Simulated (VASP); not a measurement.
# A VASP study of TmSb (LDA + U): structure first, properties next, part 4 of 9

What structure does TmSb take at this level, and what are its properties? The start is a cell from a database of measured crystal structures.

VASP 6.6.1, plane waves and PAW; the level of theory is named at each step.

Still holding for the runs below: The cell holds one magnetic atom, so no antiferromagnetic order fits into it. The k-mesh is coarse for a metal. DFT+U on an f shell has many metastable occupations, and no search among them was made.

So far, moment of the cell, from the last line of the log (μB): step 2 (full relaxation (LDA + U)) 1.64; step 4 (density, ELF and potential (LDA + U)) 1.64.

The database entry behind the starting cell differs from later determinations by our own check (an axis about 0.4 % long against later determinations), so it need not match the best structure at ambient conditions.

## 5. Band structure (LDA + U)

This step: LDA, DFT+U (Tm f 7 eV), spin-polarised from a ferromagnetic start; plane waves and PAW (Tm, Sb) (VASP 6.6.1).

Levels along the symmetry lines show where the bands peak and cross; KPOINTS_OPT computes them in the converged potential.

Contents of INCAR:

```
SYSTEM = TmSb
PREC = Accurate
ENCUT = 450
EDIFF = 1E-06
NELM = 150
ISMEAR = 0
SIGMA = 0.05
LREAL = .FALSE.
ALGO = Normal
GGA = CA
NBANDS = 27
ISPIN = 2
MAGMOM = 1.537 0.025
LDAU = .TRUE.
LDAUTYPE = 2
LDAUL = 3 -1
LDAUU = 7 0
LDAUJ = 0 0
LDAUPRINT = 1
LASPH = .TRUE.
LMAXMIX = 6
AMIX = 0.2
BMIX = 1E-04
AMIX_MAG = 0.8
BMIX_MAG = 1E-04
LORBIT = 11
LWAVE = .FALSE.
LCHARG = .FALSE.
KPAR = 2
```

Contents of POSCAR:

```
TmSb
1.0
    0.0000000000      3.0364002567      3.0364002567
    3.0364002567      0.0000000000      3.0364002567
    3.0364002567      3.0364002567      0.0000000000
Tm Sb
1 1
Direct
    0.5000000000      0.5000000000      0.5000000000
    0.0000000000      0.0000000000      0.0000000000
```

Contents of KPOINTS:

```
Automatic mesh
0
Gamma
6 6 6
0 0 0
```

Contents of KPOINTS_OPT:

```
Line mode
16
Line-mode
Reciprocal
  0.00000000   0.00000000   0.00000000 GAMMA
  0.50000000   0.00000000   0.50000000 X

  0.50000000   0.00000000   0.50000000 X
  0.50000000   0.25000000   0.75000000 W

  0.50000000   0.25000000   0.75000000 W
  0.37500000   0.37500000   0.75000000 K

  0.37500000   0.37500000   0.75000000 K
  0.00000000   0.00000000   0.00000000 GAMMA

  0.00000000   0.00000000   0.00000000 GAMMA
  0.50000000   0.50000000   0.50000000 L

  0.50000000   0.50000000   0.50000000 L
  0.62500000   0.25000000   0.62500000 U

  0.62500000   0.25000000   0.62500000 U
  0.50000000   0.25000000   0.75000000 W

  0.50000000   0.25000000   0.75000000 W
  0.50000000   0.50000000   0.50000000 L

  0.50000000   0.50000000   0.50000000 L
  0.37500000   0.37500000   0.75000000 K

  0.62500000   0.25000000   0.62500000 U
  0.50000000   0.00000000   0.50000000 X
```

Potentials, in the order of the species: Tm and Sb (PBE family, release 64).

Launch:

```console
mpirun -np 2 vasp_std
```

What it wrote:

```text
[... set-up lines as in an earlier step ...]
 entering main loop
       N       E                     dE             d eps       ncg     rms          rms(c)
DAV:   1     0.165618114932E+03    0.16562E+03   -0.81507E+03  2560   0.527E+03
DAV:   2     0.205308124682E+02   -0.14509E+03   -0.13661E+03  2300   0.700E+02
DAV:   3    -0.293343724509E+01   -0.23464E+02   -0.22996E+02  2328   0.109E+02
DAV:   4    -0.740503703033E+01   -0.44716E+01   -0.44213E+01  3292   0.399E+01
DAV:   5    -0.782267524892E+01   -0.41764E+00   -0.41703E+00  2810   0.123E+01    0.247E+01
DAV:   6    -0.118572330417E+02   -0.40346E+01   -0.75816E+01  2330   0.157E+02    0.552E+01
DAV:   7    -0.805525410443E+01    0.38020E+01   -0.12111E+01  2674   0.726E+01    0.269E+01
DAV:   8    -0.841502021321E+01   -0.35977E+00   -0.39754E+00  3144   0.596E+01    0.245E+01
DAV:   9    -0.533955850526E+01    0.30755E+01   -0.59210E+00  2515   0.177E+02    0.261E+01
DAV:  10    -0.544007181214E+01   -0.10051E+00   -0.17671E+00  2959   0.160E+01    0.351E+01
DAV:  11    -0.461591948698E+01    0.82415E+00   -0.15858E-01  3152   0.713E+00    0.397E+01
DAV:  12    -0.306489427573E+01    0.15510E+01   -0.32762E-01  2819   0.140E+01    0.376E+01
DAV:  13    -0.539590287116E+01   -0.23310E+01   -0.88032E-01  2713   0.867E+00    0.286E+01
DAV:  14    -0.703586496708E+01   -0.16400E+01   -0.88025E-01  3025   0.848E+00    0.161E+01
DAV:  15    -0.828446492341E+01   -0.12486E+01   -0.24045E+00  2580   0.390E+01    0.147E+01
DAV:  16    -0.829011170361E+01   -0.56468E-02   -0.33606E-01  2418   0.331E+00    0.194E+01
DAV:  17    -0.830057149754E+01   -0.10460E-01   -0.35433E-02  3127   0.123E+00    0.201E+01
DAV:  18    -0.824955397788E+01    0.51018E-01   -0.30910E-02  2664   0.296E+00    0.204E+01
DAV:  19    -0.818536744841E+01    0.64187E-01   -0.14831E-01  2433   0.571E+00    0.142E+01
DAV:  20    -0.818278004449E+01    0.25874E-02   -0.39818E-03  3009   0.520E-01    0.130E+01
DAV:  21    -0.823546403458E+01   -0.52684E-01   -0.96656E-02  2328   0.658E+00    0.602E+00
DAV:  22    -0.824964744144E+01   -0.14183E-01   -0.93377E-02  2718   0.608E+00    0.213E+01
DAV:  23    -0.824033204832E+01    0.93154E-02   -0.11451E-02  2880   0.190E+00    0.215E+01
DAV:  24    -0.823577387384E+01    0.45582E-02   -0.10977E-02  2618   0.117E+00    0.170E+01
DAV:  25    -0.823011152976E+01    0.56623E-02   -0.56075E-02  2370   0.490E+00    0.770E+00
DAV:  26    -0.823500648217E+01   -0.48950E-02   -0.43929E-03  3140   0.904E-01    0.723E+00
DAV:  27    -0.823383407922E+01    0.11724E-02   -0.12565E-03  2773   0.834E-01    0.655E+00
DAV:  28    -0.823231902812E+01    0.15151E-02   -0.16808E-03  2457   0.106E+00    0.535E+00
DAV:  29    -0.823187707324E+01    0.44195E-03   -0.11097E-03  2598   0.623E-01    0.156E+00
DAV:  30    -0.823191656841E+01   -0.39495E-04   -0.27102E-04  3245   0.309E-01    0.128E+00
DAV:  31    -0.823173788072E+01    0.17869E-03   -0.10378E-03  2422   0.829E-01    0.120E+00
DAV:  32    -0.823177593685E+01   -0.38056E-04   -0.87858E-05  2925   0.126E-01    0.106E+00
DAV:  33    -0.823177108552E+01    0.48513E-05   -0.63098E-04  2203   0.777E-01    0.510E-01
DAV:  34    -0.823179075384E+01   -0.19668E-04   -0.64284E-05  2758   0.153E-01    0.204E-01
DAV:  35    -0.823178774755E+01    0.30063E-05   -0.16471E-05  2863   0.102E-01    0.137E-01
DAV:  36    -0.823178813709E+01   -0.38955E-06   -0.30742E-06  2158   0.323E-02
   1 F= -.82317881E+01 E0= -.82185390E+01  d E =-.264982E-01  mag=     1.6406
 Start KPOINTS_OPT (optional k-point list driver)
k-point batch [1-16\160]
       N       E                     dE             ncg
DAV:   1    -0.145944925179E+03   -0.75519E+04     2565
DAV:   2    -0.257708791042E+04   -0.24311E+04     2264
DAV:   3    -0.296122322510E+04   -0.38414E+03     2214
DAV:   4    -0.303717669409E+04   -0.75953E+02     3203
DAV:   5    -0.304556453118E+04   -0.83878E+01     2832
DAV:   6    -0.304646824355E+04   -0.90371E+00     3069
DAV:   7    -0.304652473264E+04   -0.56489E-01     2688
DAV:   8    -0.304652795092E+04   -0.32183E-02     3045
DAV:   9    -0.304652813430E+04   -0.18338E-03     2629
DAV:  10    -0.304652814790E+04   -0.13599E-04     2608
DAV:  11    -0.304652814882E+04   -0.91607E-06     1656
[...]
k-point batch [145-160\160]
       N       E                     dE             ncg
DAV:   1    -0.370712051899E+03   -0.14771E+05     2604
DAV:   2    -0.266937344074E+04   -0.22987E+04     2262
DAV:   3    -0.303162169832E+04   -0.36225E+03     2313
DAV:   4    -0.310092463827E+04   -0.69303E+02     3270
DAV:   5    -0.310762853439E+04   -0.67039E+01     2714
DAV:   6    -0.310848984970E+04   -0.86132E+00     3200
DAV:   7    -0.310854387911E+04   -0.54029E-01     2618
DAV:   8    -0.310854721846E+04   -0.33393E-02     3120
DAV:   9    -0.310854742485E+04   -0.20639E-03     2501
DAV:  10    -0.310854744102E+04   -0.16169E-04     2584
DAV:  11    -0.310854744230E+04   -0.12792E-05     1549
DAV:  12    -0.310854744246E+04   -0.16818E-06     1288
```

Elapsed: 4.7 min, on 2 MPI ranks of Intel Xeon Platinum 8488C (Sapphire Rapids), shared host; peak memory 0.4 GiB; 9.3 min of CPU time.

Parts of OUTCAR (step 5):

```text
   k-points           NKPTS =     16   k-points in BZ     NKDIM =     16   number of bands    NBANDS=     27

   NELECT =      28.0000    total number of electrons

atom =   1  type =  1  l = 3

 onsite density matrix

spin component  1

  0.9962 -0.0000  0.0005  0.0000 -0.0000 -0.0000  0.0000
 -0.0000  0.9948  0.0000  0.0000 -0.0000  0.0000  0.0000
  0.0005  0.0000  0.9959 -0.0000  0.0000 -0.0000  0.0000
  0.0000  0.0000 -0.0000  0.9966  0.0000 -0.0000 -0.0000
 -0.0000 -0.0000  0.0000  0.0000  0.9959  0.0000 -0.0005
 -0.0000  0.0000 -0.0000 -0.0000  0.0000  0.9955 -0.0000
  0.0000  0.0000  0.0000 -0.0000 -0.0005 -0.0000  0.9962

spin component  2

  0.6804 -0.0000 -0.2428  0.0000 -0.0000  0.0000  0.0000
 -0.0000  0.9933  0.0000  0.0000 -0.0000  0.0000  0.0000
 -0.2428  0.0000  0.8058 -0.0000 -0.0000  0.0000 -0.0000
  0.0000  0.0000 -0.0000  0.4923  0.0000 -0.0000 -0.0000
 -0.0000 -0.0000 -0.0000  0.0000  0.8058 -0.0000  0.2428
  0.0000  0.0000  0.0000 -0.0000 -0.0000  0.9938  0.0000
  0.0000  0.0000 -0.0000 -0.0000  0.2428  0.0000  0.6804

 occupancies and eigenvectors

  o =  0.4923  v =  0.0000  0.0000  0.0000  0.0000  0.0000  0.0000  0.0000  0.7906  0.0000  0.6124 -0.0001  0.0029 -0.0000 -0.0038      0.0000  0.0000  0.0000  0.0000  0.0000  0.0000  0.0000  0.0000  0.0000  0.0000  0.0000  0.0000  0.0000  0.0000
  o =  0.4923  v =  0.0000  0.0000  0.0000  0.0000  0.0000  0.0000  0.0000  0.0038 -0.0000  0.0029 -0.0072 -0.6123  0.0000  0.7905      0.0000  0.0000  0.0000  0.0000  0.0000  0.0000  0.0000  0.0000  0.0000  0.0000  0.0000  0.0000  0.0000  0.0000
  o =  0.4923  v =  0.0000  0.0000  0.0000  0.0000  0.0000  0.0000  0.0000  0.0001 -0.0000  0.0001  1.0000 -0.0044  0.0000  0.0057      0.0000  0.0000  0.0000  0.0000  0.0000  0.0000  0.0000  0.0000  0.0000  0.0000  0.0000  0.0000  0.0000  0.0000
  o =  0.9933  v =  0.0000  0.0000  0.0000  0.0000  0.0000  0.0000  0.0000 -0.0000  1.0000  0.0000  0.0000 -0.0000 -0.0000 -0.0000      0.0000  0.0000  0.0000  0.0000  0.0000  0.0000  0.0000  0.0000  0.0000  0.0000  0.0000  0.0000  0.0000  0.0000
  o =  0.9938  v =  0.0000  0.0000  0.0000  0.0000  0.0000  0.0000  0.0000  0.0000 -0.0000 -0.0000  0.0000 -0.0001 -1.0000 -0.0001      0.0000  0.0000  0.0000  0.0000  0.0000  0.0000  0.0000  0.0000  0.0000  0.0000  0.0000  0.0000  0.0000  0.0000
  o =  0.9938  v =  0.0000  0.0000  0.0000  0.0000  0.0000  0.0000  0.0000 -0.0010  0.0000  0.0013 -0.0000  0.7906 -0.0002  0.6124      0.0000  0.0000  0.0000  0.0000  0.0000  0.0000  0.0000  0.0000  0.0000  0.0000  0.0000  0.0000  0.0000  0.0000
  o =  0.9938  v =  0.0000  0.0000  0.0000  0.0000  0.0000  0.0000  0.0000  0.6124  0.0000 -0.7906  0.0000  0.0013  0.0000  0.0010      0.0000  0.0000  0.0000  0.0000  0.0000  0.0000  0.0000  0.0000  0.0000  0.0000  0.0000  0.0000  0.0000  0.0000
  o =  0.9948  v =  0.0000 -1.0000 -0.0000  0.0000 -0.0000  0.0000  0.0000  0.0000  0.0000  0.0000  0.0000  0.0000  0.0000  0.0000      0.0000  0.0000  0.0000  0.0000  0.0000  0.0000  0.0000  0.0000  0.0000  0.0000  0.0000  0.0000  0.0000  0.0000
  o =  0.9955  v = -0.0000  0.0000  0.0000  0.0000  0.0000  1.0000  0.0000  0.0000  0.0000  0.0000  0.0000  0.0000  0.0000  0.0000      0.0000  0.0000  0.0000  0.0000  0.0000  0.0000  0.0000  0.0000  0.0000  0.0000  0.0000  0.0000  0.0000  0.0000
  o =  0.9955  v =  0.6112  0.0000 -0.7891 -0.0000  0.0490 -0.0000  0.0379  0.0000  0.0000  0.0000  0.0000  0.0000  0.0000  0.0000      0.0000  0.0000  0.0000  0.0000  0.0000  0.0000  0.0000  0.0000  0.0000  0.0000  0.0000  0.0000  0.0000  0.0000
  o =  0.9955  v =  0.0379  0.0000 -0.0490  0.0000 -0.7891  0.0000 -0.6112  0.0000  0.0000  0.0000  0.0000  0.0000  0.0000  0.0000      0.0000  0.0000  0.0000  0.0000  0.0000  0.0000  0.0000  0.0000  0.0000  0.0000  0.0000  0.0000  0.0000  0.0000
  o =  0.9966  v =  0.0030 -0.0000  0.0023  0.1265  0.6074 -0.0000 -0.7842  0.0000  0.0000  0.0000  0.0000  0.0000  0.0000  0.0000      0.0000  0.0000  0.0000  0.0000  0.0000  0.0000  0.0000  0.0000  0.0000  0.0000  0.0000  0.0000  0.0000  0.0000
  o =  0.9966  v =  0.7906 -0.0000  0.6124 -0.0005 -0.0023 -0.0000  0.0030  0.0000  0.0000  0.0000  0.0000  0.0000  0.0000  0.0000      0.0000  0.0000  0.0000  0.0000  0.0000  0.0000  0.0000  0.0000  0.0000  0.0000  0.0000  0.0000  0.0000  0.0000
  o =  0.9966  v =  0.0000  0.0000  0.0000  0.9920 -0.0775 -0.0000  0.1000  0.0000  0.0000  0.0000  0.0000  0.0000  0.0000  0.0000      0.0000  0.0000  0.0000  0.0000  0.0000  0.0000  0.0000  0.0000  0.0000  0.0000  0.0000  0.0000  0.0000  0.0000

 E-fermi :   4.0184

 spin component 1
 k-point     1 :       0.0000    0.0000    0.0000
  band No.  band energies     occupation
    ...
      8      -0.9799      1.00000
      9      -0.3681      1.00000
     10      -0.3681      1.00000
     11      -0.3681      1.00000
     12      -0.2231      1.00000
     13       5.4933      0.00000
     14       5.4933      0.00000
     15       5.4933      0.00000
     16       6.3127      0.00000
     17       6.3127      0.00000
    ...

 k-point     2 :       0.1667    0.0000    0.0000
  band No.  band energies     occupation
    ...
      9      -0.3750      1.00000
     10      -0.3750      1.00000
     11      -0.3677      1.00000
     12      -0.2182      1.00000
     13       3.4362      1.00000
     14       4.3624      0.00000
     15       4.3624      0.00000
     16       6.7482      0.00000
     17       6.7778      0.00000
     18       6.7778      0.00000
    ...

  Total        0.1165674      0.1165674      0.1165674     -0.0000000     -0.0000000      0.0000000
  in kB        3.3356523      3.3356523      3.3356523     -0.0000000     -0.0000000      0.0000000
  external PRESSURE =       3.3356523 kB  Pullay stress =       0.0000000 kB

  FREE ENERGIE OF THE ION-ELECTRON SYSTEM (eV)
  ---------------------------------------------------
  free  energy   TOTEN  =        -8.2317881371 eV

  energy  without entropy=       -8.2052899519  energy(sigma->0) =       -8.21853904

 magnetization (x)
# of ion       s       p       d       f       tot
--------------------------------------------------
    1        0.003  -0.010   0.026   1.519   1.538
    2        0.000   0.024   0.001   0.000   0.025
--------------------------------------------------
tot          0.003   0.014   0.027   1.519   1.563

[... 8 parts as in an earlier step ...]

[... 14 further parts left out ...]
```

Spin-orbit coupling is off here; with elements this heavy it splits and shifts levels by tenths of an eV or more.

This step gave:

| Property | Result |
| --- | --- |
| SCF cycles | 36 |
| bands | 27 |
| Fermi energy | 4.018 eV |
| pressure | 0.3336 GPa |
| moment of the cell, from the last line of the log | 1.641 μB |

Spin up. Electronic bands along the path, in eV, zero at the Fermi level; # counts the bands kept:

| point | #8 | #9 | #10 | #11 | #12 | #13 | #14 | #15 |
| --- | --- | --- | --- | --- | --- | --- | --- | --- |
| Γ | -4.24 | 1.47 | 1.47 | 1.47 | 2.29 | 2.29 | 2.29 | 3.12 |
| 0.47 of the way | -4.23 | -1.85 | 0.24 | 0.24 | 1.27 | 3.54 | 4.38 | 4.68 |
| X | -4.21 | -2.37 | -0.07 | -0.07 | 0.45 | 3.13 | 4.17 | 5.51 |
| 0.53 of the way | -4.21 | -2.23 | -1.14 | -1.12 | 1.94 | 3.62 | 4.99 | 5.28 |
| W | -4.21 | -1.84 | -1.84 | -1.77 | 3.63 | 3.63 | 3.71 | 5.52 |
| 0.53 of the way | -4.21 | -2.12 | -2.07 | -1.02 | 2.47 | 4.18 | 4.49 | 5.47 |
| K | -4.21 | -2.22 | -2.13 | -0.62 | 1.96 | 4.59 | 4.88 | 5.35 |
| 0.53 of the way | -4.23 | -2.02 | -0.55 | -0.51 | 2.98 | 3.84 | 3.86 | 4.15 |
| Γ | -4.24 | 1.47 | 1.47 | 1.47 | 2.29 | 2.29 | 2.29 | 3.12 |
| 0.47 of the way | -4.23 | -1.56 | -0.14 | -0.14 | 2.84 | 3.09 | 3.09 | 5.55 |
| L | -4.22 | -3.95 | -1.06 | -1.06 | 4.18 | 4.50 | 4.60 | 4.60 |
| 0.53 of the way | -4.22 | -3.38 | -1.49 | -0.90 | 3.19 | 4.32 | 4.57 | 5.98 |
| U | -4.21 | -2.22 | -2.13 | -0.62 | 1.96 | 4.59 | 4.88 | 5.35 |
| 0.47 of the way | -4.21 | -2.12 | -2.07 | -1.02 | 2.47 | 4.18 | 4.49 | 5.47 |
| W | -4.21 | -1.84 | -1.84 | -1.77 | 3.63 | 3.63 | 3.71 | 5.52 |
| 0.53 of the way | -4.22 | -3.37 | -1.45 | -0.97 | 3.52 | 3.78 | 4.79 | 5.91 |
| L | -4.22 | -3.95 | -1.06 | -1.06 | 4.18 | 4.50 | 4.60 | 4.60 |
| 0.47 of the way | -4.22 | -3.51 | -1.40 | -0.94 | 3.40 | 4.27 | 4.56 | 5.78 |
| K | -4.21 | -2.22 | -2.13 | -0.62 | 1.96 | 4.59 | 4.88 | 5.35 |
| jump to U | -4.21 | -2.22 | -2.13 | -0.62 | 1.96 | 4.59 | 4.88 | 5.35 |
| 0.47 of the way | -4.21 | -2.30 | -1.15 | -0.28 | 1.18 | 3.78 | 4.63 | 5.32 |
| X | -4.21 | -2.37 | -0.07 | -0.07 | 0.45 | 3.13 | 4.17 | 5.51 |

Of the projections kept (Tm, Sb), the largest for each band there; the rest of the weight can lie on other orbitals:

| point | #8 | #9 | #10 | #11 | #12 | #13 | #14 | #15 |
| --- | --- | --- | --- | --- | --- | --- | --- | --- |
| Γ | Tm 1.00 | Sb 0.85 | Sb 0.85 | Sb 0.85 | Tm 0.92 | Tm 0.92 | Tm 0.92 | Tm 0.90 |
| X | Tm 1.00 | Sb 0.68 | Sb 0.75 | Sb 0.75 | Tm 0.90 | Tm 0.80 | Tm 0.91 | Tm 1.00 |
| W | Tm 1.00 | Sb 0.64 | Sb 0.64 | Sb 0.61 | Tm 0.78 | Tm 0.78 | Tm 0.86 | Tm 1.00 |
| K | Tm 1.00 | Sb 0.60 | Sb 0.66 | Sb 0.66 | Tm 0.83 | Tm 0.79 | Tm 0.99 | Tm 0.91 |
| Γ | Tm 1.00 | Sb 0.85 | Sb 0.85 | Sb 0.85 | Tm 0.92 | Tm 0.92 | Tm 0.92 | Tm 0.90 |
| L | Tm 1.00 | Sb 0.62 | Sb 0.61 | Sb 0.61 | Sb 0.53 | Tm 0.96 | Tm 0.98 | Tm 0.98 |

Spin down. The electronic bands at the labelled points (eV, zero at the Fermi level; # counts the bands kept):

| point | #7 | #8 | #9 | #10 | #11 | #12 | #13 | #14 |
| --- | --- | --- | --- | --- | --- | --- | --- | --- |
| Γ | -0.30 | -0.30 | 1.87 | 1.87 | 1.87 | 2.38 | 2.38 | 2.38 |
| 0.47 of the way | -0.37 | -0.37 | 0.06 | 0.65 | 0.65 | 1.34 | 3.71 | 4.53 |
| X | -0.36 | -0.36 | -0.03 | 0.36 | 0.36 | 0.52 | 3.25 | 4.37 |
| 0.53 of the way | -1.10 | -1.09 | -0.03 | -0.01 | 0.04 | 2.07 | 3.77 | 5.12 |
| W | -1.77 | -1.67 | -0.03 | -0.03 | 0.00 | 3.74 | 3.74 | 3.87 |
| 0.53 of the way | -2.00 | -0.96 | -0.03 | -0.02 | 0.01 | 2.59 | 4.34 | 4.61 |
| K | -2.06 | -0.60 | -0.03 | -0.02 | 0.06 | 2.07 | 4.75 | 5.01 |
| 0.53 of the way | -0.68 | -0.61 | 0.07 | 0.12 | 0.16 | 3.08 | 4.02 | 4.02 |
| Γ | -0.30 | -0.30 | 1.87 | 1.87 | 1.87 | 2.38 | 2.38 | 2.38 |
| 0.47 of the way | -0.47 | -0.47 | 0.10 | 0.37 | 0.37 | 2.99 | 3.20 | 3.20 |
| L | -0.98 | -0.98 | -0.04 | -0.01 | -0.01 | 4.37 | 4.62 | 4.73 |
| 0.53 of the way | -1.42 | -0.83 | -0.03 | -0.02 | 0.00 | 3.31 | 4.48 | 4.69 |
| U | -2.06 | -0.60 | -0.03 | -0.02 | 0.06 | 2.07 | 4.75 | 5.01 |
| 0.47 of the way | -2.00 | -0.96 | -0.03 | -0.02 | 0.01 | 2.59 | 4.34 | 4.61 |
| W | -1.77 | -1.67 | -0.03 | -0.03 | 0.00 | 3.74 | 3.74 | 3.87 |
| 0.53 of the way | -1.38 | -0.90 | -0.03 | -0.01 | 0.00 | 3.63 | 3.93 | 4.93 |
| L | -0.98 | -0.98 | -0.04 | -0.01 | -0.01 | 4.37 | 4.62 | 4.73 |
| 0.47 of the way | -1.33 | -0.86 | -0.03 | -0.01 | 0.00 | 3.51 | 4.43 | 4.68 |
| K | -2.06 | -0.60 | -0.03 | -0.02 | 0.06 | 2.07 | 4.75 | 5.01 |
| jump to U | -2.06 | -0.60 | -0.03 | -0.02 | 0.06 | 2.07 | 4.75 | 5.01 |
| 0.47 of the way | -1.12 | -0.43 | -0.03 | 0.00 | 0.22 | 1.29 | 3.91 | 4.82 |
| X | -0.36 | -0.36 | -0.03 | 0.36 | 0.36 | 0.52 | 3.25 | 4.37 |

Of the projections kept (Tm, Sb), the largest for each band there; the rest of the weight can lie on other orbitals:

| point | #7 | #8 | #9 | #10 | #11 | #12 | #13 | #14 |
| --- | --- | --- | --- | --- | --- | --- | --- | --- |
| Γ | Tm 0.92 | Tm 0.92 | Sb 0.65 | Sb 0.65 | Sb 0.65 | Tm 0.92 | Tm 0.92 | Tm 0.92 |
| X | Tm 0.75 | Tm 0.75 | Tm 1.00 | Tm 0.76 | Tm 0.76 | Tm 0.89 | Tm 0.79 | Tm 0.91 |
| W | Sb 0.64 | Sb 0.59 | Tm 1.00 | Tm 1.00 | Tm 1.00 | Tm 0.78 | Tm 0.78 | Tm 0.85 |
| K | Sb 0.67 | Sb 0.55 | Tm 1.00 | Tm 1.00 | Tm 0.97 | Tm 0.83 | Tm 0.79 | Tm 0.99 |
| Γ | Tm 0.92 | Tm 0.92 | Sb 0.65 | Sb 0.65 | Sb 0.65 | Tm 0.92 | Tm 0.92 | Tm 0.92 |
| L | Sb 0.62 | Sb 0.62 | Tm 1.00 | Tm 1.00 | Tm 1.00 | Sb 0.52 | Tm 0.95 | Tm 0.98 |

At the settings of the relaxation, from a rebuilt basis or a loop that stopped before the stress settled, the cell is under a pressure of 0.3 GPa.

(Continued in part 5 of 9.)

[Lines on the potential files, build, host, timing and source positions are cut from VASP's logs without a mark.]

[Logs are printed without paths, hosts, clocks, repeated set-up lines and the standing remarks that a program may print on its own settings, such as how far it seeks lower states.]

[Hosts, paths, dates, database ids (printed as entryN), source tags and the programs' standing remarks are cut or masked in the printed files.]

[A measured line is paired with the nearest computed mode of its activity, which favours agreement.]

[In band tables of VASP the shares of atoms and orbitals are scaled to a sum of 1 inside the atoms' spheres.]
